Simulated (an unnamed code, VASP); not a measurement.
# Cross-check of Sn8P16O55 (V_O1) between VASP and the unnamed code, part 2 of 2

Aim: how closely do two programs agree when they are given the same cell, functional and k mesh? Of the first pair: The structure shown is the start of the unnamed-code relaxation below; VASP solves that cell, so the two are compared at the walk's first step.

VASP 6.6.1 and the unnamed code.

So far: The structure; the unnamed code: relaxation, PBEsol.

## (3) VASP: single point, PBEsol, start cell, pair 1

Level of this step: PBEsol, spin-polarised from a ferromagnetic start; plane waves and PAW (Sn_d, P, O) (VASP).

The same cell, functional and mesh now go to VASP, with its own data sets.

Lines of VASP's logs that name or quote its potential files are left out.

INCAR

```
SYSTEM = Sn8P16O55
PREC = Accurate
ENCUT = 520
EDIFF = 1E-06
NELM = 200
ISMEAR = 0
SIGMA = 0.01
LREAL = Auto
ALGO = Normal
GGA = PS
NELECT = 523
NBANDS = 320
ISPIN = 2
MAGMOM = 0.14 0 -0 0 0 0 -0 -0 0 0 0 0 0 0 0 0 0 0 0 0.05 0 0 0 0 0.06 0 0 0 0.02 0 0 0 0 0 0 0 0 0 0 0 0 0 0 0.03 0 0 0 0 0 0 0.01 -0 -0 0 0 -0 0.05 0 -0 0 -0 0 0 0 0 0 0.02 0 0 0.04 0.01 0 0 0 0 -0 0 -0 0.04
LORBIT = 11
LWAVE = .FALSE.
LCHARG = .FALSE.
ISIF = 2
ISYM = 0
NUPDOWN = 1
LASPH = .TRUE.
GGA_COMPAT = .FALSE.
NCORE = 2
```

POSCAR

```
Sn8P16O55
1.0
   -4.7940559592      9.9047918260      7.9743432417
    5.1340544012     -3.7416265943      7.8233299189
    5.0685115527      3.7041807868     -7.8651871090
Sn P O
8 16 55
Direct
    0.4736097846      0.4933323877      0.2323939645
    0.4729313573      0.9908126651      0.7338087778
    0.9766499398      0.4890744702      0.7280205420
    0.9704356225      0.9908187129      0.2277407269
    0.0266128164      0.0122668271      0.7765135252
    0.0243636228      0.5077584242      0.2704970057
    0.5295830485      0.0114734604      0.2694235547
    0.5280854109      0.5150503451      0.7694230307
    0.1408809972      0.2112269577      0.1853064124
    0.1408824225      0.7016559110      0.6821001714
    0.6412087205      0.2111448539      0.6859898188
    0.6374072817      0.7107039695      0.1836526019
    0.3798954765      0.2897585055      0.3578177190
    0.3823341859      0.7975054764      0.8579098491
    0.8798901694      0.2998410292      0.8633407479
    0.8839060749      0.7922589836      0.3582891043
    0.1187466737      0.2048193736      0.6342097396
    0.1182461983      0.7014429146      0.1331145843
    0.6187503047      0.2078127549      0.1364689790
    0.6145294097      0.7045966578      0.6383621252
    0.3642825459      0.2980435955      0.8187859165
    0.3633899413      0.7923368176      0.3210347596
    0.8608005769      0.2994483254      0.3183090589
    0.8608583849      0.7996195083      0.8190203714
    0.3807519970      0.3198587027      0.2231774334
    0.3824433679      0.8200824016      0.7226818378
    0.8799383349      0.3217436079      0.7207519197
    0.8822313703      0.8198228510      0.2242465919
    0.3655737538      0.4156873679      0.9841876496
    0.3716431843      0.9167951736      0.4930498629
    0.8637661788      0.4133470970      0.4859669133
    0.8652942416      0.9195930202      0.9893451698
    0.4385197270      0.1726628734      0.3716093977
    0.4371596277      0.6685801976      0.8638105224
    0.9354077047      0.1684472919      0.8673864654
    0.9428992112      0.6702553973      0.3724726462
    0.2592459510      0.2358598677      0.3169919192
    0.2572599938      0.7341321063      0.8100140628
    0.7603470640      0.2265994296      0.8083182867
    0.7559383836      0.7262610182      0.3073060640
    0.0719340476      0.1566562521      0.2467845078
    0.0672581246      0.6552560049      0.7455037239
    0.5717914434      0.1561724861      0.7477653149
    0.5710622941      0.6480435011      0.2390705816
    0.1238931070      0.3642298003      0.2032134815
    0.1254615938      0.8638591950      0.6961216844
    0.6201367686      0.3581832310      0.6971226445
    0.6221358689      0.8560059485      0.1940986130
    0.0778234398      0.0567716554      0.4620439617
    0.0796074224      0.5512320976      0.9671438666
    0.5829276678      0.0527664500      0.9665338598
    0.4159630283      0.4436310576      0.5306707942
    0.4176243264      0.9450466004      0.0364605527
    0.9181038277      0.4385373943      0.0300333314
    0.9193744951      0.9389880411      0.5282886433
    0.3782107894      0.1372886629      0.7981594168
    0.3749510081      0.6336997254      0.2973715725
    0.8735665604      0.1381901027      0.3022262954
    0.8734694173      0.6363150368      0.7991395911
    0.4281545516      0.3433639986      0.7529217190
    0.4315492659      0.8488374987      0.2535522352
    0.9334526312      0.3494825237      0.2559238244
    0.9270217027      0.8462448899      0.7564494185
    0.2450494144      0.2699068396      0.6902417349
    0.2419442380      0.7690641778      0.1834307527
    0.7449665192      0.2715289325      0.1916179651
    0.7410693541      0.7641217972      0.6874698896
    0.0644824561      0.3315011957      0.6318291468
    0.0636446273      0.8343749002      0.1375298781
    0.5645320971      0.3317189703      0.1343432323
    0.5608691100      0.8286980724      0.6334196696
    0.1338574878      0.0896210443      0.0152983710
    0.1325251453      0.5847094033      0.5059086974
    0.6352427037      0.0811412892      0.5105408658
    0.6359772076      0.5844683687      0.0144197997
    0.1191258915      0.1801310213      0.7762031686
    0.1183144458      0.6754937269      0.2789918733
    0.6145868509      0.1697199627      0.2690456990
    0.6180882667      0.6800824031      0.7774946634
```

KPOINTS

```
Points of the shifted mesh
1
Reciprocal
 0.2500000000  0.2500000000  0.2500000000 1
```

The projector-augmented-wave data sets are Sn_d, P and O (PBE family, release 64).

Launch:

```
$ mpirun -np 8 vasp_std
```

Numbers of over 12 decimals in the logs are rounded to 6 here.

Output:

```text
[banner, memory and clock lines left out]
running    8 mpi-ranks, on    1 nodes
[...]
|                                                                             |
|               ----> ADVICE to this user running VASP <----                  |
|                                                                             |
|     You enforced a specific xc type in the INCAR file but a different       |
|     [... a line on the potential file left out ...]
|     I HOPE YOU KNOW WHAT YOU ARE DOING!                                     |
|                                                                             |

 LDA part: xc-table for (Slater+PW92), standard interpolation
 POSCAR, INCAR and KPOINTS ok, starting setup
[...]
entering main loop
       N       E                     dE             d eps       ncg     rms          rms(c)
DAV:   1     0.789899931968E+04    0.78990E+04   -0.22550E+05  1288   0.188E+03
DAV:   2     0.729693503424E+03   -0.71693E+04   -0.68275E+04  1416   0.520E+02
DAV:   3    -0.543032623573E+03   -0.12727E+04   -0.12373E+04  1424   0.238E+02
DAV:   4    -0.638219006240E+03   -0.95186E+02   -0.93734E+02  1576   0.698E+01
DAV:   5    -0.642210063932E+03   -0.39911E+01   -0.39708E+01  1656   0.139E+01BRMIX: very serious problems
 the old and the new charge density differ
 old charge density:   522.00000 new  523.00000
    0.915E+01
DAV:   6    -0.568324690083E+03    0.73885E+02   -0.28484E+02  2000   0.525E+01    0.472E+01
DAV:   7    -0.568754277603E+03   -0.42959E+00   -0.23948E+01  1896   0.118E+01    0.118E+01
DAV:   8    -0.568524634505E+03    0.22964E+00   -0.22702E+00  1920   0.447E+00    0.611E+00
DAV:   9    -0.568496646559E+03    0.27988E-01   -0.22407E-01  1896   0.197E+00    0.189E+00
[...]
DAV:  17    -0.568512966626E+03   -0.59710E-05   -0.18055E-05  1552   0.146E-02    0.538E-03
DAV:  18    -0.568512967835E+03   -0.12085E-05   -0.51835E-06  1384   0.808E-03    0.353E-03
DAV:  19    -0.568512967974E+03   -0.13931E-06   -0.14296E-06  1016   0.415E-03
   1 F= -.56851297E+03 E0= -.56851297E+03  d E =-.160273E-16  mag=     1.0000
```

From OUTCAR (step 3):

```text
  Total       29.5043951     32.4797962     20.1062327    -11.6439899     -6.7665630      9.1285811
  in kB       43.2318849     47.5916488     29.4610459    -17.0615812     -9.9148371     13.3758298
  external PRESSURE =      40.0948599 kB  Pullay stress =       0.0000000 kB

 POSITION                                       TOTAL-FORCE (eV/Angst)
 -----------------------------------------------------------------------------------
      1.44017      3.70597      5.80841         0.053592      1.694142     -1.087770
      6.53895      3.69520      5.75123        -0.888856      0.750663      1.108327
      1.51880     10.54030      5.88832         0.218920     -1.169462     -1.443654
      1.58890      6.74828     13.69886        -0.476418      0.155068      0.194879
      3.87116      3.09404     -5.79924        -0.492623     -0.503483      1.207826
      3.86108     -0.65656      2.03914         0.532125      0.096854      2.197747
     -1.11437      6.20047      2.19377         0.968252     -0.165135     -1.031942
[...]
2.97319      4.42583      2.61388        -0.061208      0.546219      0.084524
      3.03461      0.73553     10.43692        -1.570876     -0.783403      0.426761
     -1.99774      7.56403     10.51588         3.247885      0.817748      0.448017
      3.09092      7.54975     10.52233         1.110028      0.625216      0.035765
      2.93716      6.18894     -2.18764         0.801065     -0.205222     -0.173445
      2.96314      2.44426      5.60875         1.707340     -1.404644     -0.002474
[...]
-----------------------------------------------------------------------------------
    total drift:                                0.008009     -0.008580      0.020825

  FREE ENERGIE OF THE ION-ELECTRON SYSTEM (eV)
  ---------------------------------------------------
  free  energy   TOTEN  =      -568.5129679742 eV

  energy  without entropy=     -568.5129679742  energy(sigma->0) =     -568.51296797

 magnetization (x)
# of ion       s       p       d       tot
------------------------------------------
    1        0.276   0.042   0.009   0.326
    2        0.017   0.002   0.001   0.020
    3        0.001   0.000   0.000   0.001
    4        0.027   0.002   0.000   0.029
    5        0.011   0.001   0.000   0.012
    6        0.002   0.000   0.000   0.002
    7        0.001  -0.000   0.000   0.001
    8        0.001   0.000  -0.000   0.001
    9        0.001   0.000   0.000   0.001
   10        0.000   0.000   0.000   0.000
   11        0.000   0.000   0.000   0.001
   12        0.005   0.006   0.000   0.011
   13        0.002   0.004   0.000   0.006
[...]
--------------------------------------------------
tot          0.492   0.333   0.010   0.835

[... 3 further parts left out ...]
[key lines of the parts left out:]
E-fermi :   3.3033
```

The run ends at a pressure of 4.01 GPa, with forces up to 5.8 eV/Å.

## (4) Comparison

Known differences besides the potentials themselves: VASP starts from the moments at which the unnamed code ended; fixed occupations in the unnamed code, narrow Gaussian smearing in VASP; the cutoff is 420 eV in the unnamed code and 520 eV in VASP (PREC = Accurate, projectors in real space); the unnamed code makes its cores anew for this functional, VASP keeps those of its PBE data sets. Total energies have different zeros and are not compared.

Forces on 8 of the 79 atoms, those with the largest forces and the largest differences (eV/Å; atoms numbered as in POSCAR):

```
atom         unnamed x, y, z            VASP x, y, z
 P11   -3.292, 0.283, -3.169   -3.212, 0.292, -3.132
 P12   -4.166, 2.889, -3.066   -4.043, 2.837, -2.965
 P13    2.360, -1.682, 3.015    2.317, -1.618, 2.886
 P15   -4.485, -0.405, 0.801   -4.373, -0.394, 0.725
 P20   -5.697, 0.974, -0.485   -5.683, 0.900, -0.416
 P24  -1.313, -0.970, -3.917  -1.344, -1.028, -3.805
 O48    3.163, -2.409, 3.412    3.039, -2.309, 3.255
 O71    3.862, -3.425, 1.795    3.825, -3.348, 1.738
```

The forces differ by 41 meV/Å r.m.s., which is 2.9 % of the r.m.s. force of 1.414 eV/Å (both taken over all components). Moments aren't recorded for both runs of this pair, so they may hold unlike magnetic states. The cell carries a charge of -1 e against a uniform background, so its pressure also hangs on how the neutralising background is counted, and in a defect's cell a gap may be the spacing between its levels.

## (5) the unnamed code: relaxation, PBEsol

This run makes the geometry at which the two programs are then compared.

The structure compared here is the end of the unnamed-code relaxation.

This is the run of step 2 again, met here at its other cell.

## (6) VASP: single point, PBEsol, relaxed atoms in a fixed cell, pair 2

The same cell, functional and mesh now go to VASP, with its own data sets.

INCAR is that of step 3.

POSCAR

```
Sn8P16O55
1.0
   -4.7940559600      9.9047918300      7.9743432400
    5.1340544000     -3.7416265900      7.8233299200
    5.0685115500      3.7041807900     -7.8651871100
Sn P O
8 16 55
Direct
    0.4770479135      0.4912090150      0.2477988777
    0.4743714206      0.9867332834      0.7272151729
    0.9738837058      0.4897304496      0.7284720245
    0.9716687584      0.9871705140      0.2271037148
    0.0292726649      0.0143968933      0.7752725115
    0.0280545540      0.5135131910      0.2720178750
    0.5258424220      0.0097398484      0.2708219573
    0.5281332395      0.5126452293      0.7702047054
    0.1395703862      0.2062030587      0.1852879694
    0.1399936048      0.7073527617      0.6825402215
    0.6401320144      0.2054231280      0.6829700757
    0.6398584792      0.7094014583      0.1808690405
    0.3781377761      0.2831694207      0.3571019346
    0.3813785962      0.7952679754      0.8598913288
    0.8834697619      0.2966671136      0.8622369207
    0.8826807020      0.7961117030      0.3636563500
    0.1209649591      0.2071081292      0.6398784082
    0.1179208139      0.7086158742      0.1379390685
    0.6172816580      0.1998348247      0.1335874984
    0.6116540594      0.6915023208      0.6188802976
    0.3647847167      0.2975964112      0.8242613689
    0.3578269617      0.7976546682      0.3169552211
    0.8615441064      0.2936074059      0.3180733218
    0.8581440553      0.7949156644      0.8158020211
    0.3725928280      0.2993772365      0.2132367952
    0.3791908452      0.8262580604      0.7249685264
    0.8849104933      0.3266029208      0.7280669420
    0.8844430051      0.8259424892      0.2296717381
    0.3702882409      0.4153652053      0.9948636849
    0.3696463083      0.9258253214      0.4909959368
    0.8661491408      0.4152093894      0.4894656159
    0.8626275870      0.9124235638      0.9889005678
    0.4350756162      0.1564260542      0.3716308917
    0.4386840889      0.6667217299      0.8647566590
    0.9427728015      0.1712101873      0.8725226812
    0.9405349032      0.6680289086      0.3706198845
    0.2554500365      0.2280668092      0.3225796264
    0.2585489530      0.7293951454      0.8125236541
    0.7613898932      0.2300919502      0.8114324653
    0.7602778302      0.7332001283      0.3131327126
    0.0624146869      0.1488629690      0.2318487750
    0.0671272952      0.6519001380      0.7365312567
    0.5728757189      0.1539363516      0.7467502052
    0.5689103541      0.6546510919      0.2357532143
    0.1251720279      0.3636719824      0.2019324584
    0.1249309898      0.8644114314      0.6992136266
    0.6248316194      0.3612413574      0.6967212181
    0.6261119519      0.8674582978      0.1968047125
    0.0817871978      0.0592459843      0.4662199416
    0.0831230061      0.5592263593      0.9663754422
    0.5802905389      0.0465740083      0.9646210361
    0.4236408413      0.4376869863      0.5266132187
    0.4189384483      0.9427943862      0.0324837426
    0.9209624015      0.4459718647      0.0342440573
    0.9219004455      0.9445377067      0.5365246243
    0.3794570766      0.1384208204      0.8026512122
    0.3613841924      0.6389461082      0.2955871725
    0.8812143497      0.1408871876      0.3102379427
    0.8765007893      0.6380773697      0.7997777440
    0.4334004847      0.3516056162      0.7623139333
    0.4292027585      0.8439748766      0.2537003082
    0.9317125749      0.3514845393      0.2617071742
    0.9340133218      0.8549415941      0.7679803920
    0.2435130207      0.2705170131      0.6903859277
    0.2376589760      0.7875455277      0.1929938230
    0.7425736402      0.2593040093      0.1842958881
    0.7407232476      0.7698434318      0.6836593667
    0.0634872178      0.3360977144      0.6342176583
    0.0539345330      0.8291904894      0.1240976891
    0.5647073824      0.3279535305      0.1219466314
    0.5578820953      0.8301034319      0.6251988416
    0.1371712265      0.0885841643      0.0141925839
    0.1348091501      0.5877756629      0.5103760716
    0.6331525926      0.0830938203      0.5105709783
    0.6375294504      0.5916370619      0.0094818777
    0.1176095785      0.1753804422      0.7723014256
    0.1169117860      0.6763803000      0.2711307682
    0.6136952165      0.1754272416      0.2712638986
    0.6149884721      0.6725575196      0.7663213824
```

KPOINTS is that of step 3.

Launch:

```
$ mpirun -np 8 vasp_std
```

Output:

```text
[banner, memory and clock lines left out]
running    8 mpi-ranks, on    1 nodes
[...]
[... a notice as in an earlier step ...]

 LDA part: xc-table for (Slater+PW92), standard interpolation
 POSCAR, INCAR and KPOINTS ok, starting setup
[...]
entering main loop
       N       E                     dE             d eps       ncg     rms          rms(c)
DAV:   1     0.786779327785E+04    0.78678E+04   -0.22541E+05  1288   0.188E+03
DAV:   2     0.709309730594E+03   -0.71585E+04   -0.68153E+04  1424   0.521E+02
DAV:   3    -0.547947467464E+03   -0.12573E+04   -0.12238E+04  1416   0.237E+02
DAV:   4    -0.640896860727E+03   -0.92949E+02   -0.91548E+02  1576   0.690E+01
DAV:   5    -0.644842146513E+03   -0.39453E+01   -0.39287E+01  1688   0.138E+01BRMIX: very serious problems
 the old and the new charge density differ
 old charge density:   522.00000 new  523.00000
    0.890E+01
DAV:   6    -0.572051089656E+03    0.72791E+02   -0.28656E+02  1984   0.501E+01    0.454E+01
DAV:   7    -0.572568254289E+03   -0.51716E+00   -0.23049E+01  1896   0.107E+01    0.117E+01
DAV:   8    -0.572321965408E+03    0.24629E+00   -0.19532E+00  1768   0.385E+00    0.576E+00
DAV:   9    -0.572293894216E+03    0.28071E-01   -0.16423E-01  1872   0.173E+00    0.196E+00
[...]
DAV:  17    -0.572309220599E+03    0.24747E-05   -0.25802E-05  1896   0.342E-02    0.718E-03
DAV:  18    -0.572309222092E+03   -0.14924E-05   -0.27336E-05  1576   0.150E-02    0.711E-03
DAV:  19    -0.572309221370E+03    0.72161E-06   -0.22050E-06  1064   0.508E-03
   1 F= -.57230922E+03 E0= -.57230922E+03  d E =-.187810E-43  mag=     1.0001
```

Hardware: 8 MPI ranks of AMD EPYC 7R43 (Zen 3), shared host.

From OUTCAR (step 6):

```text
  Total       10.2727746      8.7666710      8.8864936     -2.6914096      0.3751267      1.3949965
  in kB       15.0523815     12.8455340     13.0211065     -3.9436398      0.5496617      2.0440456
  external PRESSURE =      13.6396740 kB  Pullay stress =       0.0000000 kB

  FREE ENERGIE OF THE ION-ELECTRON SYSTEM (eV)
  ---------------------------------------------------
  free  energy   TOTEN  =      -572.3092213702 eV

  energy  without entropy=     -572.3092213702  energy(sigma->0) =     -572.30922137

 magnetization (x)
# of ion       s       p       d       tot
------------------------------------------
    1        0.310   0.031   0.003   0.344
    2        0.005   0.002   0.001   0.007
    3       -0.000  -0.000   0.000  -0.000
    4        0.002   0.000   0.000   0.002
    5        0.000   0.000   0.000   0.000
    6        0.000   0.000   0.000   0.000
    7       -0.000  -0.000  -0.000  -0.000
    8       -0.000  -0.000   0.000  -0.000
    9        0.000   0.000   0.000   0.000
   10       -0.000   0.000   0.000   0.000
   11        0.000   0.000   0.000   0.000
   12        0.003   0.004   0.000   0.008
   13        0.000   0.002   0.000   0.003
[...]
--------------------------------------------------
tot          0.446   0.395   0.004   0.845

[... 1 part as in an earlier step ...]

[... 2 further parts left out ...]
[key lines of the parts left out:]
E-fermi :   2.0591
```

The run ends at a pressure of 1.36 GPa, with forces up to 0.075 eV/Å.

## (7) Differences

What differs besides the data sets and the points named for the pairs above, as far as they apply: site moments are counted in spheres of each program's own size. Total energies have different zeros and are not compared.

Both answers:

```
                             quantity  unnamed  VASP  difference
total moment, fixed by the input (μB)    1.00  1.00        0.00
                   moment on Sn1 (μB)    0.14  0.34       -0.20
                   moment on P20 (μB)    0.05  0.12       -0.07
                   moment on O25 (μB)    0.06  0.07       -0.01
                   moment on O57 (μB)    0.05  0.05        0.00
```

Forces on 7 of the 79 atoms, those with the largest forces and the largest differences (eV/Å; atoms numbered as in POSCAR):

```
atom        unnamed x, y, z           VASP x, y, z
 P11  -0.003, 0.003, -0.002   0.015, 0.060, -0.034
 P13  -0.001, 0.001, -0.004  0.023, -0.001, -0.072
 P19  -0.002, -0.002, 0.001   -0.024, 0.050, 0.050
 P20   0.003, -0.001, 0.001   -0.041, 0.004, 0.055
 P22  -0.007, 0.000, -0.004  -0.002, -0.049, 0.051
 O39   0.000, -0.001, 0.000  -0.012, -0.034, 0.059
 O40   0.001, -0.001, 0.000  -0.013, -0.040, 0.055
```

The forces differ by 24 meV/Å r.m.s., where the r.m.s. force is 0.002 eV/Å in the unnamed code and 0.024 eV/Å in VASP: the atoms lie near their places of rest in the unnamed code, so a percentage would say little (all taken over all components). The cell carries a charge of -1 e against a uniform background, so its pressure also hangs on how the neutralising background is counted, and in a defect's cell a gap may be the spacing between its levels. The total moments and the pattern agree; the site moments differ because the programs count them in spheres of different size.

## (8) What came out

```yaml
r_m_s_force_difference_single_point_pbesol_start_cell_pair_1: 2.9 % of the r.m.s. force
r_m_s_force_difference_single_point_pbesol_relaxed_atoms_in_a_fixed_cell_pair_2: 24 meV/Å
```

What this shows: The r.m.s. force difference is 24 meV/Å (single point, PBEsol, relaxed atoms in a fixed cell, pair 2), beyond the 12 meV/Å picked in this series as the mark of a large difference. What causes the difference of the single point, PBEsol, relaxed atoms in a fixed cell, pair 2 pair stays open here. How closely two codes agree says nothing of how well the functional describes the real material.

[Lines on the potential files, build, host, timing and source positions are cut from VASP's logs without a mark.]

[Logs are printed without paths, hosts, clocks, repeated set-up lines and the standing remarks that a program may print on its own settings, such as how far it seeks lower states.]

[Hosts, paths, dates, database ids (printed as entryN), source tags and the programs' standing remarks are cut or masked in the printed files.]

[VASP runs that did not converge can be left out without a line of their own.]
